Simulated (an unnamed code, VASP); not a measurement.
# SrHfO3 in two plane-wave programs

Aim: how closely do two programs agree when they are given the same cell, functional and k mesh?

Calculated with the unnamed code; plane waves, with VASP 6.6.1 beside it; relaxation of cell and atoms at PBEsol and zone-centre phonons at PBEsol.

### Step 1. Starting point

The structure is cubic, space group Pm-3m (No. 221). Conventional cell: a = 4.095 Å, b = 4.095 Å, c = 4.095 Å, α = 90.00°, β = 90.00°, γ = 90.00°. Nearest to Hf lie 6 O at 2.05 Å. Sr has 12 O at 2.90 Å nearest. Nearest to O lie 2 Hf at 2.05 Å and 4 Sr at 2.90 Å. Farther neighbours and most contacts between anions are not listed.

### Step 2. VASP: relaxation of cell and atoms, PBEsol

The relaxed volume is the usual yardstick between codes: its relative difference is about their pressure difference at one cell divided by the bulk modulus.

Lines of VASP's logs that name or quote its potential files are left out.

Input file INCAR:

```
SYSTEM = SrHfO3
PREC = Accurate
ENCUT = 560
EDIFF = 1E-07
NELM = 100
ISMEAR = 0
SIGMA = 0.03
LREAL = .FALSE.
ALGO = Normal
GGA = PS
NBANDS = 25
LASPH = .TRUE.
LORBIT = 11
LWAVE = .FALSE.
LCHARG = .FALSE.
KPAR = 8
IBRION = 2
NSW = 50
ISIF = 3
EDIFFG = -0.002
```

Input file POSCAR:

```
SrHfO3
1.0
    4.0953894637      0.0000000000      0.0000000000
    0.0000000000      4.0953894637      0.0000000000
    0.0000000000      0.0000000000      4.0953894637
Hf Sr O
1 1 3
Direct
    0.0000000000      0.0000000000      0.0000000000
    0.5000000000      0.5000000000      0.5000000000
    0.0000000000      0.0000000000      0.5000000000
    0.0000000000      0.5000000000      0.0000000000
    0.5000000000      0.0000000000      0.0000000000
```

Input file KPOINTS:

```
Automatic mesh
0
Gamma
6 6 6
0 0 0
```

PAW data sets: Hf_pv, Sr_sv and O (PBE family, release 64).

Run with:

```
> mpirun -np 8 vasp_std
```

Numbers of over 12 decimals in the logs are rounded to 6 here.

Log:

```text
[banner, memory and clock lines left out]
running    8 mpi-ranks, on    1 nodes
 distrk:  each k-point on    1 cores,    8 groups
 distr:  one band on    1 cores,    1 groups

 POSCAR found type information on POSCAR HfSrO
 POSCAR found :  3 types and       5 ions
|                                                                             |
|           W    W    AA    RRRRR   N    N  II  N    N   GGGG   !!!           |
|           W    W   A  A   R    R  NN   N  II  NN   N  G    G  !!!           |
|           W    W  A    A  R    R  N N  N  II  N N  N  G       !!!           |
|           W WW W  AAAAAA  RRRRR   N  N N  II  N  N N  G  GGG   !            |
|           WW  WW  A    A  R   R   N   NN  II  N   NN  G    G                |
|           W    W  A    A  R    R  N    N  II  N    N   GGGG   !!!           |
|                                                                             |
|     For optimal performance we recommend to set                             |
|       NCORE = 2 up to number-of-cores-per-socket                            |
|     NCORE specifies how many cores store one orbital (NPAR=cpu/NCORE).      |
|     This setting can greatly improve the performance of VASP for DFT.       |
|     The default, NCORE=1 might be grossly inefficient on modern             |
|     multi-core architectures or massively parallel machines. Do your        |
|     Unfortunately you need to use the default for GW and RPA                |
|     calculations (for HF NCORE is supported but not extensively tested      |
|     yet).                                                                   |
|                                                                             |

|                                                                             |
|               ----> ADVICE to this user running VASP <----                  |
|                                                                             |
|     You enforced a specific xc type in the INCAR file but a different       |
|     [... a line on the potential file left out ...]
|     I HOPE YOU KNOW WHAT YOU ARE DOING!                                     |
|                                                                             |

 LDA part: xc-table for (Slater+PW92), standard interpolation
 POSCAR, INCAR and KPOINTS ok, starting setup
 FFT: planning ... GRIDC
 FFT: planning ... GRID_SOFT
 FFT: planning ... GRID
 WAVECAR not read
 entering main loop
       N       E                     dE             d eps       ncg     rms          rms(c)
DAV:   1     0.228108710103E+03    0.22811E+03   -0.22004E+04  1000   0.156E+03
DAV:   2    -0.382434944357E+02   -0.26635E+03   -0.25947E+03  1296   0.357E+02
DAV:   3    -0.509657360234E+02   -0.12722E+02   -0.12679E+02  1438   0.740E+01
DAV:   4    -0.512592770183E+02   -0.29354E+00   -0.29313E+00  1517   0.824E+00
DAV:   5    -0.512625666573E+02   -0.32896E-02   -0.32894E-02  1329   0.778E-01    0.692E+01
DAV:   6    -0.453201329415E+02    0.59424E+01   -0.31342E+01  1141   0.314E+01    0.581E+01
DAV:   7    -0.451675104236E+02    0.15262E+00   -0.18304E+00  1266   0.885E+00    0.322E+01
DAV:   8    -0.451335460806E+02    0.33964E-01   -0.16824E-01  1380   0.361E+00    0.472E+00
DAV:   9    -0.451268783250E+02    0.66678E-02   -0.52147E-02  1294   0.147E+00    0.206E+00
DAV:  10    -0.451265300670E+02    0.34826E-03   -0.61407E-03  1329   0.497E-01    0.119E-01
DAV:  11    -0.451265243043E+02    0.57627E-05   -0.44855E-04  1274   0.143E-01    0.222E-01
DAV:  12    -0.451265323718E+02   -0.80675E-05   -0.12080E-04  1481   0.771E-02    0.777E-02
DAV:  13    -0.451265342910E+02   -0.19191E-05   -0.14701E-05  1336   0.221E-02    0.201E-02
DAV:  14    -0.451265333738E+02    0.91711E-06   -0.33041E-06  1255   0.131E-02    0.276E-02
DAV:  15    -0.451265330514E+02    0.32240E-06   -0.68509E-07  1242   0.503E-03    0.517E-03
DAV:  16    -0.451265330754E+02   -0.23913E-07   -0.54913E-08   799   0.170E-03
   1 F= -.45126533E+02 E0= -.45126533E+02  d E =-.451265E+02
 curvature:   0.00 expect dE= 0.000E+00 dE for cont linesearch  0.000E+00
 trial: gam= 0.00000 g(F)=  0.000E+00 g(S)=  0.221E-07 ort = 0.000E+00 (trialstep = 0.100E+01)
 search vector abs. value=  0.222E-07
 reached required accuracy - stopping structural energy minimisation
```

Hardware: 8 MPI ranks of Intel Xeon 6975P-C (Granite Rapids), shared host.

Parts of OUTCAR (step 2):

```text
ion  position               nearest neighbor table
   1  0.000  0.000  0.000-   3 2.05   4 2.05   5 2.05   3 2.05   4 2.05   5 2.05   2 3.55   2 3.55
                             2 3.55   2 3.55   2 3.55   2 3.55   2 3.55   2 3.55
   2  0.500  0.500  0.500-   3 2.90   4 2.90   5 2.90   4 2.90   5 2.90   3 2.90   5 2.90   5 2.90
                             3 2.90   4 2.90   4 2.90   3 2.90   1 3.55   1 3.55   1 3.55   1 3.55
   3  0.000  0.000  0.500-   1 2.05   1 2.05   2 2.90   2 2.90   2 2.90   2 2.90
   4  0.000  0.500  0.000-   1 2.05   1 2.05   2 2.90   2 2.90   2 2.90   2 2.90
   5  0.500  0.000  0.000-   1 2.05   1 2.05   2 2.90   2 2.90   2 2.90   2 2.90

  LATTYP: Found a simple cubic cell.
 ALAT       =     4.0953894637

 Subroutine GETGRP returns: Found 48 space group operations
 (whereof 48 operations were pure point group operations)

The static configuration has the point symmetry O_h .

 Found     20 irreducible k-points:

   k-points           NKPTS =     20   k-points in BZ     NKDIM =     20   number of bands    NBANDS=     25

   dimension x,y,z NGX =    32 NGY =   32 NGZ =   32
   dimension x,y,z NGXF=    64 NGYF=   64 NGZF=   64

   ENCUT  =  560.0 eV  41.16 Ry    6.42 a.u.   7.90  7.90  7.90*2*pi/ulx,y,z

   NELECT =      38.0000    total number of electrons

 k-points in reciprocal lattice and weights: Automatic mesh
   0.00000000  0.00000000  0.00000000       0.005
   0.16666667  0.00000000  0.00000000       0.028
   0.33333333  0.00000000  0.00000000       0.028
   0.50000000  0.00000000  0.00000000       0.014
   0.16666667  0.16666667  0.00000000       0.056
   0.33333333  0.16666667  0.00000000       0.111
   0.50000000  0.16666667  0.00000000       0.056
   0.33333333  0.33333333  0.00000000       0.056
   0.50000000  0.33333333  0.00000000       0.056
[...]
0.50000000  0.50000000  0.33333333       0.028
   0.50000000  0.50000000  0.50000000       0.005

 average (electrostatic) potential at core
       1 -37.2654       2 -36.5727       3 -70.7445       4 -70.7445       5 -70.7445

 E-fermi :   2.5119

 k-point     1 :       0.0000    0.0000    0.0000
  band No.  band energies     occupation
    ...
     15       1.3414      2.00000
     16       1.3414      2.00000
     17       2.0968      2.00000
     18       2.0968      2.00000
     19       2.0968      2.00000
     20       6.0675      0.00000
     21       6.0675      0.00000
     22       6.0675      0.00000
     23       6.9920      0.00000
     24       7.3282      0.00000
    ...

 k-point     2 :       0.1667    0.0000    0.0000
  band No.  band energies     occupation
    ...
     15       1.0677      2.00000
     16       1.1446      2.00000
     17       1.2788      2.00000
     18       2.0168      2.00000
     19       2.0168      2.00000
     20       6.1893      0.00000
     21       6.7360      0.00000
     22       6.7360      0.00000
     23       7.5592      0.00000
     24       7.7414      0.00000
    ...

 k-point     3 :       0.3333    0.0000    0.0000
  band No.  band energies     occupation
    ...
     15       0.5785      2.00000
     16       0.5785      2.00000
     17       0.7993      2.00000
     18       1.9294      2.00000
     19       1.9294      2.00000
     20       6.4789      0.00000
     21       8.1229      0.00000
     22       8.1229      0.00000
     23       8.4132      0.00000
     24       8.5788      0.00000
    ...

  Total        0.0008730      0.0008730      0.0008730     -0.0000000     -0.0000000      0.0000000
  in kB        0.0203640      0.0203640      0.0203640     -0.0000000     -0.0000000      0.0000000
  external PRESSURE =       0.0203640 kB  Pullay stress =       0.0000000 kB

  energy-cutoff  :      560.00
  volume of cell :       68.69
      direct lattice vectors                 reciprocal lattice vectors
     4.095389464  0.000000000  0.000000000     0.244177021  0.000000000  0.000000000
     0.000000000  4.095389464  0.000000000     0.000000000  0.244177021  0.000000000
     0.000000000  0.000000000  4.095389464     0.000000000  0.000000000  0.244177021

 POSITION                                       TOTAL-FORCE (eV/Angst)
 -----------------------------------------------------------------------------------
      0.00000      0.00000      0.00000         0.000000      0.000000      0.000000
      2.04769      2.04769      2.04769         0.000000      0.000000      0.000000
      0.00000      0.00000      2.04769         0.000000      0.000000      0.000000
      0.00000      2.04769      0.00000         0.000000      0.000000      0.000000
      2.04769      0.00000      0.00000         0.000000      0.000000      0.000000
 -----------------------------------------------------------------------------------
    total drift:                                0.000000      0.000000     -0.000000

  FREE ENERGIE OF THE ION-ELECTRON SYSTEM (eV)
  ---------------------------------------------------
  free  energy   TOTEN  =       -45.1265330754 eV

  energy  without entropy=      -45.1265330754  energy(sigma->0) =      -45.12653308

 reached required accuracy - stopping structural energy minimisation

 total charge
# of ion       s       p       d       tot
------------------------------------------
    1        0.360   6.819   1.618   8.797
    2        1.993   5.742   0.167   7.902
    3        1.553   3.494   0.000   5.047
    4        1.553   3.494   0.000   5.047
    5        1.553   3.494   0.000   5.047
--------------------------------------------------
tot          7.011  23.044   1.785  31.840

[... 3 further parts left out ...]
```

CONTCAR:

```
SrHfO3
   1.00000000000000
     4.0953894637000001    0.0000000000000000    0.0000000000000000
     0.0000000000000000    4.0953894637000001    0.0000000000000000
     0.0000000000000000    0.0000000000000000    4.0953894637000001
  Hf              Sr              O
     1     1     3
Direct
     0.0000000000000000    0.0000000000000000    0.0000000000000000
     0.5000000000000000    0.5000000000000000    0.5000000000000000
     0.0000000000000000    0.0000000000000000    0.5000000000000000
     0.0000000000000000    0.5000000000000000    0.0000000000000000
     0.5000000000000000    0.0000000000000000    0.0000000000000000
```

The run keeps the 48 symmetry operations of its start, so it cannot find a distortion of lower symmetry.

### Step 3. The unnamed code: relaxation of cell and atoms, PBEsol

The unnamed code runs on its default PAW (the set named soft_2) files.

The same cell, functional, mesh and smearing now go to the unnamed code, which takes its cutoff from its data sets.

Input file input.yaml:

```yaml
crystal:
  lattice:
    - [4.0953894637, 0.0, 0.0]
    - [0.0, 4.0953894637, 0.0]
    - [0.0, 0.0, 4.0953894637]
  atoms:
    - { symbol: Hf, position: [0.0, 0.0, 0.0] }
    - { symbol: Sr, position: [0.5, 0.5, 0.5] }
    - { symbol: O, position: [0.0, 0.0, 0.5] }
    - { symbol: O, position: [0.0, 0.5, 0.0] }
    - { symbol: O, position: [0.5, 0.0, 0.0] }
hamiltonian:
  xc: pbesol
  pseudopotentials: { kind: paw }
kpoints:
  mp_grid: { grid: [6, 6, 6] }
scf:
  occupations: { method: gaussian, width: 0.03 }
relax:
  f_tol: 0.01
  max_steps: 60
  cell: { stress_tol: 0.05 }
output:
  forces: true
  stress: true
```

Run with:

```
> dft run input.yaml --threads 4 --pin off --max-ram 9216MiB --backend cpu --events-out ev --progress --plain --runs-dir out
```

Log:

```text
Engine: dft, aarch64-unknown-linux-gnu
Pseudopotentials: kind: paw
Pseudopotential: Hf, paw, valence charge 26, recommended cutoff 420 eV (normal), Hf.paw
Pseudopotential: Sr, paw, valence charge 10, recommended cutoff 420 eV (normal), Sr.paw
Pseudopotential: O, paw, valence charge 6, recommended cutoff 420 eV (normal), O.paw
Functional definition: PBEsol
  exchange = pbesol_x
  correlation = pbesol_c
Crystal: 5 atoms, lattice volume = 68.689 Å³
Basis set: ecut = 420 eV, 1357 PW (Γ), exchange–correlation on 60×60×60 points (8 copies of the dense FFT grid, shifted against one another)
Bands: 33, of which v1, the nominal top of the filled ones, is band 27 counted from 1 (26 counted from 0)
Symmetry: 48 space group operations
Space group: Pm-3m (ITA 221), of the structure as read, at distance tolerance 4.1e-5 Å
k-points: 20 of 216
Non-local potential: Hf, projectors of the file, l = 0: 3, l = 1: 2, l = 2: 2, l = 3: 3
Non-local potential: Sr, projectors of the file, l = 0: 3, l = 1: 2, l = 2: 2
Non-local potential: O, projectors of the file, l = 0: 2, l = 1: 2, l = 2: 1
PAW form: soft (Blöchl's): semilocal exchange-correlation on the pseudo side does not see the compensation charge
PAW frozen core: Hf, regenerated for the run's functional, and the local potential with it (the file was generated under x = pbe(κ = 0.804, μ = 0.219515), c = pbe(β = 0.066725))
PAW frozen core: Sr, regenerated for the run's functional, and the local potential with it (the file was generated under x = pbe(κ = 0.804, μ = 0.219515), c = pbe(β = 0.066725))
PAW frozen core: O, regenerated for the run's functional, and the local potential with it (the file was generated under x = pbe(κ = 0.804, μ = 0.219515), c = pbe(β = 0.066725))
PAW one-centre angular grid: Hf, 590 points (default); XC on 64 Gauss nodes
PAW one-centre angular grid: Sr, 110 points (default); XC on 64 Gauss nodes
PAW one-centre angular grid: O, 110 points (default); XC on 64 Gauss nodes
Initial density: superposition of atomic densities (neutral atoms: chi_scale 0, normalization atom), corrected by the library's trained network
Initial wavefunctions: pseudopotential atomic-orbital guess
Functional: x = pbesol(κ = 0.804, μ = 0.123457), c = pbesol(β = 0.046)
SCF iter   1: F=—  HF=-20782.018234 eV  |F-HF|=—  |Δ(HF+E_count)|=         —  Δρ=1.63e-2  dr2=1.54e-1  ethr=1.77e-3  ⟨swp⟩=7.8  Hψ=2968  notcnv=0
preconditioner: auto → Resta (q_TF=auto, 2.621 Å⁻¹)  ε∞=4.5  [insulator: Δε(μ)=3.465 eV  Ē_g=16.982 eV  σ=0.030 eV  W_gap=1.00  n_scr=18 (ndim 8)  ℏωp=31.7 eV  f_vac=0.016  D(μ)=0.00/eV (n_scr^D=0)  ε∞_Penn≈4.5]
SCF iter   2: F=—  HF=-20781.980013 eV  |F-HF|=—  |Δ(HF+E_count)|=   3.82e-2  Δρ=2.95e-3  dr2=2.23e-3  ethr=2.86e-4  ⟨swp⟩=2.2  Hψ=1293  notcnv=0  defer=34
SCF iter   3: F=—  HF=-20781.979776 eV  |F-HF|=—  |Δ(HF+E_count)|=   2.37e-4  Δρ=1.20e-3  dr2=6.39e-4  ethr=4.14e-6  ⟨swp⟩=2.0  Hψ=1092  notcnv=0  defer=35
SCF iter   4: F=—  HF=-20781.979842 eV  |F-HF|=—  |Δ(HF+E_count)|=   6.54e-5  Δρ=5.24e-4  dr2=1.15e-4  ethr=1.18e-6  ⟨swp⟩=2.1  Hψ=1032  notcnv=0  defer=35
SCF iter   5: F=—  HF=-20781.979795 eV  |F-HF|=—  |Δ(HF+E_count)|=   4.67e-5  Δρ=1.20e-4  dr2=5.99e-6  ethr=2.13e-7  ⟨swp⟩=2.0  Hψ=1004  notcnv=0  defer=35
SCF iter   6: F=—  HF=-20781.979825 eV  |F-HF|=—  |Δ(HF+E_count)|=   3.01e-5  Δρ=3.87e-5  dr2=1.17e-6  ethr=1.11e-8  ⟨swp⟩=2.0  Hψ=1165  notcnv=0  defer=35
SCF iter   7: F=-20781.979825 eV  HF=-20781.979825 eV  |F-HF|=1.09e-8  |Δ(HF+E_count)|=   1.57e-7  Δρ=5.02e-6  dr2=2.99e-8  ethr=1.85e-10  ⟨swp⟩=3.8  Hψ=3040  notcnv=0
SCF 1 converged in 7 iterations: F = -20781.979825 eV  dr2 = 2.99e-8
  greatest PAW one-centre occupation: 0.999 electrons in one spin orbital (limit 2), on the Hf atom at site 0 (counted from 0), in its partial waves of l = 0
relax step   1: F+E_penalty+E_count = -20781.97982510 eV  Δ(F+E_penalty+E_count) = +0.000e0 eV  max|allowed force component| = 3.771e-29 eV/Å  Δτ_max = 0.0000 Å  P = +1.322 GPa  Ω = 68.689 Å³  (7 SCF iters, dr2 threshold 1.00e-7 eV, accepted)
[...]
relax step   2: F+E_penalty+E_count = -20781.97916389 eV  Δ(F+E_penalty+E_count) = +6.612e-4 eV  max|allowed force component| = 2.337e-30 eV/Å  Δτ_max = 0.0000 Å  P = -0.484 GPa  Ω = 69.382 Å³  energy of the carried Pulay correction = -2.440e-3 eV  (6 SCF iters, dr2 threshold 5.00e-7 eV, accepted)
[...]
relax step   3: F+E_penalty+E_count = -20781.98010731 eV  Δ(F+E_penalty+E_count) = -9.434e-4 eV  max|allowed force component| = 1.966e-30 eV/Å  Δτ_max = 0.0000 Å  P = -0.006 GPa  Ω = 69.195 Å³  energy of the carried Pulay correction = -1.784e-3 eV  (4 SCF iters, dr2 threshold 5.00e-7 eV, accepted)
[...]
relax step   4: F+E_penalty+E_count = -20781.98200553 eV  Δ(F+E_penalty+E_count) = -1.898e-3 eV  max|allowed force component| = 1.397e-30 eV/Å  Δτ_max = 0.0000 Å  P = +0.044 GPa  Ω = 69.195 Å³  stress off target by 4.45e-2 GPa  SCF on the basis re-selected at this cell (its energy is not comparable with the rows above)  (7 SCF iters)
basis re-selected at this cell: Δ(F+E_penalty+E_count) = -1.898e-3 eV, ΔP = +0.051 GPa vs the last step (what re-selecting the basis moved, of the pressure what is left beyond the Pulay correction that the steps carried, after the strain that the cell walked since its last selection, with what the two solves' SCF thresholds leave and, on support functions, any second-order correction that the steps lacked; it is no m [...]
SCF converged after 7 iterations
Free energy (F): -20781.982006 eV
Harris-Foulkes:  -20781.982006 eV  (|F-HF|=0.00e0)
Internal energy: -20781.982006 eV  (E = F + TS)
E sigma→0 (E₀):  -20781.982006 eV
Fermi energy:    12.783054 eV
--- Per-component energies (eV) ---
  E_band       = -120.654419
  E_kinetic    = 1193.216879
  E_local      = -8241.129612  (includes V_loc(G=0)·N_el)
  E_nonlocal   = -888.426055
  E_hartree    = 3628.416258
  E_xc         = -689.753035
  E_vxc        = -710.368973  (∫ρ·V_xc dr)
  E_paw        = -9909.911641  (= ΣΔE_a)
  E_vpaw       = 1269.213500  (= ΣTr[D̂ρ^β])
  E_aug_tail   = 0.007432  (compensation charges beyond the density's cutoff)
  E_ewald      = -5875.893535
  E_core_change = 1.491303  (= ΣΔE_core)
  E_smearing   = -0.000000  (= −TS)
  E_closure    = 0.000000  (closes the sum)
  Σ components = -20781.982006   (vs F -20781.982006, Δ=0.00e0)
--- Forces (eV/Å), atoms counted from 1 ---
  atom   1  Hf    -0.00000000    -0.00000000    -0.00000000
  atom   2  Sr     0.00000000     0.00000000     0.00000000
  atom   3  O     -0.00000000     0.00000000    -0.00000000
  atom   4  O     -0.00000000     0.00000000    -0.00000000
  atom   5  O      0.00000000     0.00000000     0.00000000
  max |Σ_I F_I| component: 2.22e-30 eV/Å
--- Stress (GPa, compression-positive) ---
        0.044486      -0.000000      -0.000000
       -0.000000       0.044486      -0.000000
       -0.000000      -0.000000       0.044486
  P = ⅓ Tr σ = 0.0445 GPa (0.445 kbar)
--- Relaxed structure (3 steps of the walk, 3 accepted, 1 SCFs on fresh bases) ---
  F+E_penalty+E_count = -20781.98200553 eV   max|allowed force component| = 1.397e-30 eV/Å   (the final SCF, on the basis selected at the relaxed cell)
  cell:  # Å, volume = 69.1948 Å³
    - [4.105423, 0, 0]
    - [0, 4.105423, 0]
    - [0, 0, 4.105423]
  atoms:
    - { symbol: Hf, position: [0, 0, 0] }
    - { symbol: Sr, position: [0.5, 0.5, 0.5] }
    - { symbol: O, position: [0, 0, 0.5] }
    - { symbol: O, position: [0, 0.5, 0] }
    - { symbol: O, position: [0.5, 0, 0] }
```

The job ended after 5 s (4 threads of Arm Neoverse N1, shared host; peak memory 0.4 GiB).

### Step 4. Comparison

Known differences besides the PAW data sets themselves: both relaxations stop at a tolerance, which leaves soft axes loose, and VASP keeps its plane-wave basis; the data sets hold 54 valence electrons in the unnamed code (default PAW (the set named soft_2) files) and 38 in VASP; the cutoff is 420 eV in the unnamed code and 560 eV in VASP; the unnamed code makes its cores anew for this functional, VASP keeps those of its PBE data sets; the unnamed code adds a Pulay correction to the stress that steers its cell, VASP none. Total energies have different zeros and are not compared.

The two programs side by side:

```
                                         quantity  unnamed  VASP  difference
                                      volume (Å³)   69.19  68.69     +0.74 %
edge a after relaxation, in the typed setting (Å)   4.105  4.095     +0.24 %
```

The walks stopped with 0.04 GPa left in the unnamed code and 0.00 GPa in VASP; each walk ends within a tolerance, so the volume difference is uncertain by about these residues over the bulk modulus, most in soft cells.

[end of part 1 of 2]

[Lines on the potential files, build, host, timing and source positions are cut from VASP's logs without a mark.]

[Logs are printed without paths, hosts, clocks, repeated set-up lines and the standing remarks that a program may print on its own settings, such as how far it seeks lower states.]

[Hosts, paths, dates, database ids (printed as entryN), source tags and the programs' standing remarks are cut or masked in the printed files.]
